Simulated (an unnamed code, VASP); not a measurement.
## Ta2Se: VASP beside the unnamed code

```xyz
6
Lattice="3.3750 0.0000 0.0000 0.0000 3.3750 0.0000 0.0000 0.0000 9.8320" Properties=species:S:1:pos:R:3 pbc="T T T"
Ta    1.6875    0.0000    7.4261
Ta    0.0000    1.6875    2.4059
Ta    1.6875    0.0000    0.7630
Ta    0.0000    1.6875    9.0690
Se    1.6875    0.0000    3.6034
Se    0.0000    1.6875    6.2286
```

Alike in both runs: task single point; functional PBEsol; dispersion D3(BJ); k mesh 4 × 4 × 2; occupations gaussian, width 0.1 eV; no spin polarisation.

```csv
,VASP,unnamed code
version,VASP 6.6.1,unnamed code
potentials or method,"VASP PAW PBE potentials, release 64 (Ta_pv, Se), cutoff 500 eV","scalar-relativistic, plane waves, PAW"
valence electrons in the cell,56,84
```

The unnamed code gave:

```
gap on the k mesh at the Fermi level (eV)                     : none
pressure (GPa)                                                : -7.8
traceless stress, the component that is largest in VASP (GPa) : 1.43
rms of the force components (eV/Å)                            : 0.070
```

Problem. Which values does VASP return?

Solution. gap on the k mesh at the Fermi level (eV): none; pressure (GPa): -7.5; traceless stress, the component that is largest in VASP (GPa): 1.40; rms of the force components (eV/Å): 0.064.

VASP's potentials were made for PBE, not for PBEsol. Atom by atom the forces differ by 0.014 eV/Å (rms over components). A gap of «none» marks a metal or a gap that the smearing closes. VASP's potentials hold 56 valence electrons a cell and the unnamed code's 84, so a difference there can come from the potentials and not from the codes.

The k mesh is coarse, so the values compare programs but aren't converged. Spin-orbit coupling is off throughout.

Time and hardware:

- unnamed code: 7.2 s of wall time on 1 thread of an Intel Xeon at 2.5 GHz (Skylake/Cascade Lake), started by `dft run input.yaml --threads 1 --pin off --max-ram 3072MiB --backend cpu --events-out ev --progress --plain --runs-dir out`.

Each run was timed once on a shared host, so it is rough. A time includes anything else that the run computed. The unnamed code was a development build. These times show the scale of the cost.
